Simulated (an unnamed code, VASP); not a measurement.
# Cross-check of SiO2 between VASP and the unnamed code, part 2 of 2

Aim: how closely do two programs agree when they are given the same cell, functional and k mesh?

VASP 6.6.1 and the unnamed code.

So far: Set-up; the unnamed code: dielectric response, LDA.

## (3) VASP: dielectric response, LDA

Level of this step: LDA; plane waves and PAW (Si, O) (VASP).

The same cell, functional (in two slightly different forms) and mesh now go to VASP, with its own data sets and cutoff.

Lines of VASP's logs that name or quote its potential files are left out.

File INCAR:

```
SYSTEM = SiO2
PREC = Accurate
ENCUT = 520
EDIFF = 1E-08
NELM = 120
ISMEAR = 0
SIGMA = 0.02
LREAL = .FALSE.
ALGO = Normal
GGA = CA
NBANDS = 33
LWAVE = .FALSE.
LCHARG = .FALSE.
KPAR = 12
LEPSILON = .TRUE.
```

File POSCAR:

```
SiO2
1.0
    4.8914985900      0.0000000000      0.0000000000
   -2.4457492900      4.2361620400      0.0000000000
    0.0000000000      0.0000000000      5.3885000000
Si O
3 6
Direct
    0.4677000000      0.0000000000      0.6666666670
    0.0000000000      0.4677000000      0.3333333330
    0.5323000000      0.5323000000      0.0000000000
    0.4132000000      0.2708000000      0.7836000000
    0.7292000000      0.1424000000      0.4502666670
    0.8576000000      0.5868000000      0.1169333330
    0.2708000000      0.4132000000      0.2164000000
    0.1424000000      0.7292000000      0.5497333330
    0.5868000000      0.8576000000      0.8830666670
```

File KPOINTS:

```
Automatic mesh
0
Gamma
5 5 4
0 0 0
```

PAW data sets: Si and O (LDA family, release 64).

Command:

```console
mpirun -np 12 vasp_std
```

Numbers of over 12 decimals in the logs are rounded to 6 here.

The program printed:

```text
[banner, memory and clock lines left out]
running   12 mpi-ranks, on    1 nodes
 distrk:  each k-point on    1 cores,   12 groups
 distr:  one band on    1 cores,    1 groups

 POSCAR found type information on POSCAR SiO
 POSCAR found :  2 types and       9 ions
|                                                                             |
|           W    W    AA    RRRRR   N    N  II  N    N   GGGG   !!!           |
|           W    W   A  A   R    R  NN   N  II  NN   N  G    G  !!!           |
|           W    W  A    A  R    R  N N  N  II  N N  N  G       !!!           |
|           W WW W  AAAAAA  RRRRR   N  N N  II  N  N N  G  GGG   !            |
|           WW  WW  A    A  R   R   N   NN  II  N   NN  G    G                |
|           W    W  A    A  R    R  N    N  II  N    N   GGGG   !!!           |
|                                                                             |
|     For optimal performance we recommend to set                             |
|       NCORE = 2 up to number-of-cores-per-socket                            |
|     NCORE specifies how many cores store one orbital (NPAR=cpu/NCORE).      |
|     This setting can greatly improve the performance of VASP for DFT.       |
|     The default, NCORE=1 might be grossly inefficient on modern             |
|     multi-core architectures or massively parallel machines. Do your        |
|     Unfortunately you need to use the default for GW and RPA                |
|     calculations (for HF NCORE is supported but not extensively tested      |
|     yet).                                                                   |
|                                                                             |

 LDA part: xc-table for (Slater(with rela. corr.)+CA(PZ))
 , standard interpolation
 POSCAR, INCAR and KPOINTS ok, starting setup
 FFT: planning ... GRIDC
 FFT: planning ... GRID_SOFT
 FFT: planning ... GRID
 WAVECAR not read
 entering main loop
       N       E                     dE             d eps       ncg     rms          rms(c)
DAV:   1     0.264859634709E+03    0.26486E+03   -0.25493E+04  1130   0.135E+03
DAV:   2    -0.703048232060E+02   -0.33516E+03   -0.32489E+03  1470   0.305E+02
DAV:   3    -0.876923298493E+02   -0.17388E+02   -0.17317E+02  1411   0.739E+01
DAV:   4    -0.878790931605E+02   -0.18676E+00   -0.18661E+00  1420   0.869E+00
DAV:   5    -0.878819201961E+02   -0.28270E-02   -0.28263E-02  1388   0.105E+00    0.262E+01
DAV:   6    -0.781577088066E+02    0.97242E+01   -0.36989E+01  1313   0.324E+01    0.130E+01
DAV:   7    -0.780028327668E+02    0.15488E+00   -0.99474E-01  1419   0.499E+00    0.458E+00
DAV:   8    -0.779168547678E+02    0.85978E-01   -0.54865E-02  1395   0.167E+00    0.167E+00
DAV:   9    -0.779036022862E+02    0.13252E-01   -0.17337E-02  1419   0.942E-01    0.266E-01
DAV:  10    -0.779039787615E+02   -0.37648E-03   -0.19613E-03  1372   0.251E-01    0.930E-02
DAV:  11    -0.779039134610E+02    0.65300E-04   -0.53518E-04  1419   0.137E-01    0.217E-02
DAV:  12    -0.779039130342E+02    0.42675E-06   -0.13094E-05  1396   0.218E-02    0.633E-03
DAV:  13    -0.779039131724E+02   -0.13820E-06   -0.23670E-06  1427   0.856E-03    0.195E-03
DAV:  14    -0.779039132249E+02   -0.52487E-07   -0.72621E-08  1388   0.162E-03    0.874E-04
DAV:  15    -0.779039132309E+02   -0.59363E-08   -0.19019E-08  1019   0.734E-04
   1 F= -.77903913E+02 E0= -.77903913E+02  d E =-.647581E-35
 Linear response reoptimize wavefunctions to high precision
DAV:   1    -0.779039132302E+02    0.66211E-09   -0.24623E-09   972   0.290E-04
DAV:   2    -0.779039132302E+02   -0.81855E-11   -0.23586E-10   931   0.925E-05
 Linear response G [H, r] |phi>, progress :
  Direction:   1
       N       E                     dE             d eps       ncg     rms
RMM:   1    -0.183094666937E+03   -0.18309E+03    0.17252E+02  2529   0.966E+01
RMM:   2    -0.172065071530E+03    0.11030E+02   -0.10507E+01  1952   0.183E+01
RMM:   3    -0.172155088769E+03   -0.90017E-01   -0.17530E-01  2029   0.217E+00
RMM:   4    -0.172158345090E+03   -0.32563E-02   -0.44858E-03  2116   0.340E-01
RMM:   5    -0.172158432465E+03   -0.87375E-04   -0.50044E-04  2122   0.785E-02
RMM:   6    -0.172158434872E+03   -0.24066E-05   -0.32610E-04  2140   0.414E-02
RMM:   7    -0.172158434251E+03    0.62073E-06   -0.31344E-04  2141   0.371E-02
RMM:   8    -0.172158434150E+03    0.10074E-06   -0.31193E-04  2162   0.367E-02
RMM:   9    -0.172158434153E+03   -0.27059E-08   -0.30993E-04  2183   0.366E-02
RMM:  10    -0.172158436669E+03   -0.25157E-05   -0.31961E-04  2194   0.366E-02
 Linear response G [H, r] |phi>, progress :
  Direction:   2
       N       E                     dE             d eps       ncg     rms
RMM:   1    -0.182399730857E+03   -0.18240E+03    0.17555E+02  2523   0.966E+01
RMM:   2    -0.172212509221E+03    0.10187E+02   -0.10164E+01  1943   0.181E+01
RMM:   3    -0.172300951575E+03   -0.88442E-01   -0.16854E-01  2023   0.213E+00
RMM:   4    -0.172304117461E+03   -0.31659E-02   -0.44959E-03  2120   0.343E-01
RMM:   5    -0.172304216112E+03   -0.98652E-04   -0.50047E-04  2131   0.811E-02
RMM:   6    -0.172304221827E+03   -0.57147E-05   -0.37130E-04  2138   0.450E-02
RMM:   7    -0.172304221627E+03    0.20044E-06   -0.36324E-04  2141   0.406E-02
RMM:   8    -0.172304221047E+03    0.57932E-06   -0.35753E-04  2162   0.402E-02
[...]
RMM:   1    -0.499111448804E+00   -0.49911E+00   -0.12927E+00  2057   0.294E+00
RMM:   2    -0.501772727134E+00   -0.26613E-02   -0.11163E-02  1975   0.491E-01
RMM:   3    -0.501885617271E+00   -0.11289E-03   -0.18342E-04  2064   0.565E-02
RMM:   4    -0.501889573357E+00   -0.39561E-05   -0.73617E-06  2092   0.971E-03
RMM:   5    -0.501889709706E+00   -0.13635E-06   -0.20511E-06  2102   0.328E-03
RMM:   6    -0.501889721223E+00   -0.11517E-07   -0.18764E-06  2031   0.233E-03
RMM:   7    -0.501889721438E+00   -0.21495E-09   -0.18649E-06  1933   0.221E-03
RMM:   8    -0.501889721483E+00   -0.45489E-10   -0.18646E-06  1902   0.219E-03
RMM:   9    -0.501889721541E+00   -0.57166E-10   -0.18653E-06  1898   0.219E-03
 change of polarisation eV/A/(eV/A) component  2 :    -0.025     1.004    -0.007
 dielectric tensor                  component  2 :    -0.041     2.627    -0.011
 Linear response to external field (no local field effect), progress :
  Direction:   3
       N       E                     dE             d eps       ncg     rms          rms(c)
RMM:   1    -0.502385909603E+00   -0.50239E+00   -0.13135E+00  2042   0.294E+00
RMM:   2    -0.505111151035E+00   -0.27252E-02   -0.11157E-02  1959   0.486E-01
RMM:   3    -0.505225029539E+00   -0.11388E-03   -0.18553E-04  2043   0.562E-02
RMM:   4    -0.505229075996E+00   -0.40465E-05   -0.77344E-06  2101   0.956E-03
RMM:   5    -0.505229212280E+00   -0.13628E-06   -0.25569E-06  2090   0.323E-03
RMM:   6    -0.505229225418E+00   -0.13138E-07   -0.24016E-06  2029   0.231E-03
RMM:   7    -0.505229225948E+00   -0.53061E-09   -0.23956E-06  1915   0.219E-03
RMM:   8    -0.505229226076E+00   -0.12756E-09   -0.23967E-06  1882   0.217E-03
RMM:   9    -0.505229226158E+00   -0.82259E-10   -0.23986E-06  1879   0.217E-03
 change of polarisation eV/A/(eV/A) component  3 :    -0.002    -0.007     1.010
 dielectric tensor                  component  3 :    -0.003    -0.011     2.638
 Linear response to external field, progress :
  Direction:   1
       N       E                     dE             d eps       ncg     rms          rms(c)
RMM:   1    -0.498307712509E+00   -0.49831E+00   -0.12888E+00  3991   0.293E+00
RMM:   2    -0.501038673860E+00   -0.27310E-02   -0.11072E-02  3844   0.489E-01    0.128E+00
RMM:   3    -0.473138666647E+00    0.27900E-01   -0.45926E-02  4040   0.989E-01    0.701E-01
RMM:   4    -0.476296928980E+00   -0.31583E-02   -0.86638E-03  3922   0.491E-01    0.277E-01
RMM:   5    -0.487630275918E+00   -0.11333E-01   -0.41470E-03  4104   0.300E-01    0.501E-02
RMM:   6    -0.488985089634E+00   -0.13548E-02   -0.77271E-05  4085   0.677E-02    0.169E-02
RMM:   7    -0.489251728781E+00   -0.26664E-03   -0.80751E-05  4123   0.230E-02    0.550E-03
RMM:   8    -0.489359324924E+00   -0.10760E-03   -0.67771E-06  4111   0.515E-03    0.146E-03
RMM:   9    -0.489383834859E+00   -0.24510E-04   -0.11302E-05  4135   0.307E-03    0.393E-04
RMM:  10    -0.489378626868E+00    0.52080E-05    0.53279E-06  4158   0.203E-03    0.122E-04
RMM:  11    -0.489379296766E+00   -0.66990E-06   -0.15917E-06  4056   0.188E-03    0.377E-05
RMM:  12    -0.489378508120E+00    0.78865E-06    0.35722E-07  3917   0.184E-03    0.233E-05
RMM:  13    -0.489378244489E+00    0.26363E-06   -0.23988E-06  3912   0.182E-03    0.793E-06
 change of polarisation eV/A/(eV/A) component  1 :     0.915    -0.018     0.003
 dielectric tensor                  component  1 :     2.483    -0.029     0.005
 Linear response to external field, progress :
  Direction:   2
       N       E                     dE             d eps       ncg     rms          rms(c)
RMM:   1    -0.498362006511E+00   -0.49836E+00   -0.12894E+00  6154   0.293E+00
RMM:   2    -0.501038693132E+00   -0.26767E-02   -0.11091E-02  5953   0.489E-01    0.128E+00
RMM:   3    -0.473112530536E+00    0.27926E-01   -0.45647E-02  6250   0.988E-01    0.701E-01
RMM:   4    -0.476224730734E+00   -0.31122E-02   -0.79412E-03  6059   0.491E-01    0.277E-01
RMM:   5    -0.487570545289E+00   -0.11346E-01   -0.35450E-03  6340   0.300E-01    0.501E-02
RMM:   6    -0.488990647737E+00   -0.14201E-02   -0.15758E-04  6316   0.676E-02    0.170E-02
RMM:   7    -0.489248373418E+00   -0.25773E-03   -0.38649E-05  6373   0.231E-02    0.550E-03
RMM:   8    -0.489358640931E+00   -0.11027E-03    0.52790E-06  6364   0.512E-03    0.144E-03
RMM:   9    -0.489383325936E+00   -0.24685E-04    0.23554E-05  6438   0.305E-03    0.393E-04
RMM:  10    -0.489378709475E+00    0.46165E-05   -0.55586E-06  6416   0.205E-03    0.108E-04
RMM:  11    -0.489379501099E+00   -0.79162E-06    0.51109E-07  6300   0.190E-03    0.381E-05
RMM:  12    -0.489378812758E+00    0.68834E-06   -0.73001E-06  6122   0.186E-03    0.245E-05
RMM:  13    -0.489378967026E+00   -0.15427E-06   -0.24818E-06  6159   0.185E-03    0.749E-06
 change of polarisation eV/A/(eV/A) component  2 :     0.000     0.915    -0.000
 dielectric tensor                  component  2 :     0.000     2.483    -0.000
 Linear response to external field, progress :
  Direction:   3
       N       E                     dE             d eps       ncg     rms          rms(c)
RMM:   1    -0.502385959963E+00   -0.50239E+00   -0.13135E+00  2285   0.294E+00
RMM:   2    -0.505111132519E+00   -0.27252E-02   -0.11156E-02  2195   0.486E-01    0.126E+00
RMM:   3    -0.482625004906E+00    0.22486E-01   -0.36046E-02  2276   0.841E-01    0.702E-01
RMM:   4    -0.487732617351E+00   -0.51076E-02   -0.10980E-02  2252   0.507E-01    0.230E-01
RMM:   5    -0.497516659123E+00   -0.97840E-02   -0.26912E-03  2344   0.235E-01    0.463E-02
RMM:   6    -0.498850761155E+00   -0.13341E-02   -0.18704E-04  2317   0.580E-02    0.110E-02
RMM:   7    -0.499024184427E+00   -0.17342E-03   -0.24198E-05  2369   0.147E-02    0.500E-03
RMM:   8    -0.499147958818E+00   -0.12377E-03   -0.99617E-06  2365   0.568E-03    0.158E-03
RMM:   9    -0.499162408430E+00   -0.14450E-04   -0.11638E-05  2383   0.333E-03    0.302E-04
RMM:  10    -0.499161156060E+00    0.12524E-05   -0.62659E-06  2353   0.212E-03    0.154E-04
RMM:  11    -0.499160972614E+00    0.18345E-06   -0.81902E-06  2388   0.210E-03    0.552E-05
RMM:  12    -0.499161130289E+00   -0.15768E-06   -0.49729E-06  2273   0.202E-03    0.290E-05
RMM:  13    -0.499161057051E+00    0.73238E-07   -0.10194E-05  2217   0.199E-03    0.534E-06
 change of polarisation eV/A/(eV/A) component  3 :    -0.001    -0.007     0.935
 dielectric tensor                  component  3 :    -0.001    -0.011     2.515
 Born effective charges drift removed
```

Hardware: 12 MPI ranks of Intel Xeon 6975P-C (Granite Rapids), shared host.

From OUTCAR (step 3):

```text
ion  position               nearest neighbor table
   1  0.468  0.000  0.667-   4 1.60   8 1.60   9 1.61   5 1.61   3 3.05   3 3.05   2 3.05   2 3.05

  LATTYP: Found a hexagonal cell.
 ALAT       =     4.8914985900
 C/A-ratio  =     1.1016051422

 Subroutine GETGRP returns: Found  6 space group operations
 (whereof  2 operations were pure point group operations)

The static configuration has the point symmetry C_2 .
 The point group associated with its full space group is D_3 .

 Found     17 irreducible k-points:

   k-points           NKPTS =     17   k-points in BZ     NKDIM =     17   number of bands    NBANDS=     33

   dimension x,y,z NGX =    36 NGY =   36 NGZ =   40
   dimension x,y,z NGXF=    72 NGYF=   72 NGZF=   80

   ENCUT  =  520.0 eV  38.22 Ry    6.18 a.u.   9.09  9.09 10.02*2*pi/ulx,y,z

   NELECT =      48.0000    total number of electrons

 k-points in reciprocal lattice and weights: Automatic mesh
   0.00000000  0.00000000  0.00000000       0.010
   0.20000000  0.00000000  0.00000000       0.060
   0.40000000  0.00000000  0.00000000       0.060
   0.20000000  0.20000000  0.00000000       0.060
   0.40000000  0.20000000  0.00000000       0.060
   0.00000000  0.00000000  0.25000000       0.020
   0.20000000  0.00000000  0.25000000       0.060
   0.00000000  0.20000000  0.25000000       0.060
   0.40000000  0.00000000  0.25000000       0.060
[...]
0.20000000  0.20000000  0.50000000       0.060
   0.40000000  0.20000000  0.50000000       0.060

 average (electrostatic) potential at core
       1 -87.9757       2 -87.9757       3 -87.9757       4 -73.4163       5 -73.4163
       6 -73.4163       7 -73.4163       8 -73.4163       9 -73.4163

  Total        0.9093040      0.9093040      0.9284147      0.0000000     -0.0000000     -0.0000000
  in kB       13.0478005     13.0478005     13.3220245      0.0000000     -0.0000000     -0.0000000
  external PRESSURE =      13.1392085 kB  Pullay stress =       0.0000000 kB

  energy-cutoff  :      520.00
  volume of cell :      111.66
      direct lattice vectors                 reciprocal lattice vectors
     4.891498590  0.000000000  0.000000000     0.204436326  0.118031368  0.000000000
    -2.445749290  4.236162040  0.000000000     0.000000000  0.236062736  0.000000000
     0.000000000  0.000000000  5.388500000     0.000000000  0.000000000  0.185580403

 POSITION                                       TOTAL-FORCE (eV/Angst)
 -----------------------------------------------------------------------------------
      2.28775      0.00000      3.59233        -0.000610     -0.000000     -0.000000
     -1.14388      1.98125      1.79617         0.000305     -0.000528     -0.000000
      1.30187      2.25491      0.00000         0.000305      0.000528     -0.000000
      1.35886      1.14715      4.22243        -0.098467     -0.000355     -0.066234
      3.21861      0.60323      2.42626         0.049541     -0.085098     -0.066234
      2.75978      2.48578      0.63010         0.048926      0.085453     -0.066234
      0.31403      1.75038      1.16607         0.048926     -0.085453      0.066234
     -1.08689      3.08901      2.96224        -0.098467      0.000355      0.066234
      0.77286      3.63293      4.75840         0.049541      0.085098      0.066234
 -----------------------------------------------------------------------------------
    total drift:                               -0.000003     -0.000005      0.000001

 MACROSCOPIC STATIC DIELECTRIC TENSOR (including local field effects in DFT)
 ------------------------------------------------------
           2.483307     0.000000    -0.000000
           0.000000     2.483307     0.000000
           0.000000     0.000000     2.515084
 ------------------------------------------------------

 PIEZOELECTRIC TENSOR (including local field effects)  for field in x, y, z        (C/m^2)
          XX          YY          ZZ          XY          YZ          ZX
  --------------------------------------------------------------------------------
  x    -0.15402     0.15402     0.00000     0.00000    -0.06822     0.00000
  y     0.00000     0.00000     0.00000     0.15402    -0.00000     0.06822
  z     0.00000     0.00000     0.00000     0.00000     0.00000     0.00000

 BORN EFFECTIVE CHARGES (including local field effects) (in |e|, cummulative output)
 ---------------------------------------------------------------------------------
 ion    1
    1     2.98539     0.00000    -0.00000
    2     0.00000     3.63315    -0.29060
    3     0.00000     0.25129     3.42975
 ion    2
    1     3.47121     0.28049     0.25167
    2     0.28049     3.14733     0.14530
    3    -0.21763    -0.12565     3.42975
 ion    3
    1     3.47121    -0.28049    -0.25167
    2    -0.28049     3.14733     0.14530
    3     0.21763    -0.12565     3.42975
 ion    4
    1    -1.31640     0.49857     0.31986
    2     0.44551    -1.99287    -0.68704
    3     0.25905    -0.72640    -1.71488
 ion    5
    1    -1.41495    -0.50241     0.43506
    2    -0.55547    -1.89432     0.62053
    3     0.49956     0.58755    -1.71488
 ion    6
    1    -2.23255     0.08343    -0.75492
    2     0.03037    -1.07672     0.06651
    3    -0.75861     0.13886    -1.71488
 ion    7
    1    -2.23255    -0.08343     0.75492
    2    -0.03037    -1.07672     0.06651
    3     0.75861     0.13886    -1.71488
 ion    8
    1    -1.31640    -0.49857    -0.31986
    2    -0.44551    -1.99287    -0.68704
    3    -0.25905    -0.72640    -1.71488
 ion    9
    1    -1.41495     0.50241    -0.43506
    2     0.55547    -1.89432     0.62053
    3    -0.49956     0.58755    -1.71488
```

## (4) Differences

Known differences besides the PAW data sets themselves: the two LDA forms differ slightly; VASP's response is taken on the typed mesh, the unnamed code refines its own for the field response alone; the cutoff is 420 eV in the unnamed code and 520 eV in VASP; the unnamed code makes its cores anew for this functional, VASP keeps those of its LDA data sets. Total energies have different zeros and are not compared.

Both answers:

```csv
quantity,unnamed code,VASP,difference
ε∞ xx,2.49,2.48,+0.42 %
ε∞ yy,2.49,2.48,+0.42 %
ε∞ zz,2.53,2.52,+0.44 %
Born charge of Si1 (mean of the diagonal) (e),3.37,3.35,+0.02
Born charge of O4 (mean of the diagonal) (e),-1.69,-1.67,-0.01
```

## (5) What came out

```yaml
difference_in_eps_infinity_zz_dielectric_response_lda: 0.44 %
```

In words: The difference in ε∞ zz is 0.44 % (dielectric response, LDA), within the 5 % picked in this series as the mark of a large difference. How closely two codes agree says nothing of how well the functional describes the real material.

[Lines on the potential files, build, host, timing and source positions are cut from VASP's logs without a mark.]

[Logs are printed without paths, hosts, clocks, repeated set-up lines and the standing remarks that a program may print on its own settings, such as how far it seeks lower states.]

[Hosts, paths, dates, database ids (printed as entryN), source tags and the programs' standing remarks are cut or masked in the printed files.]
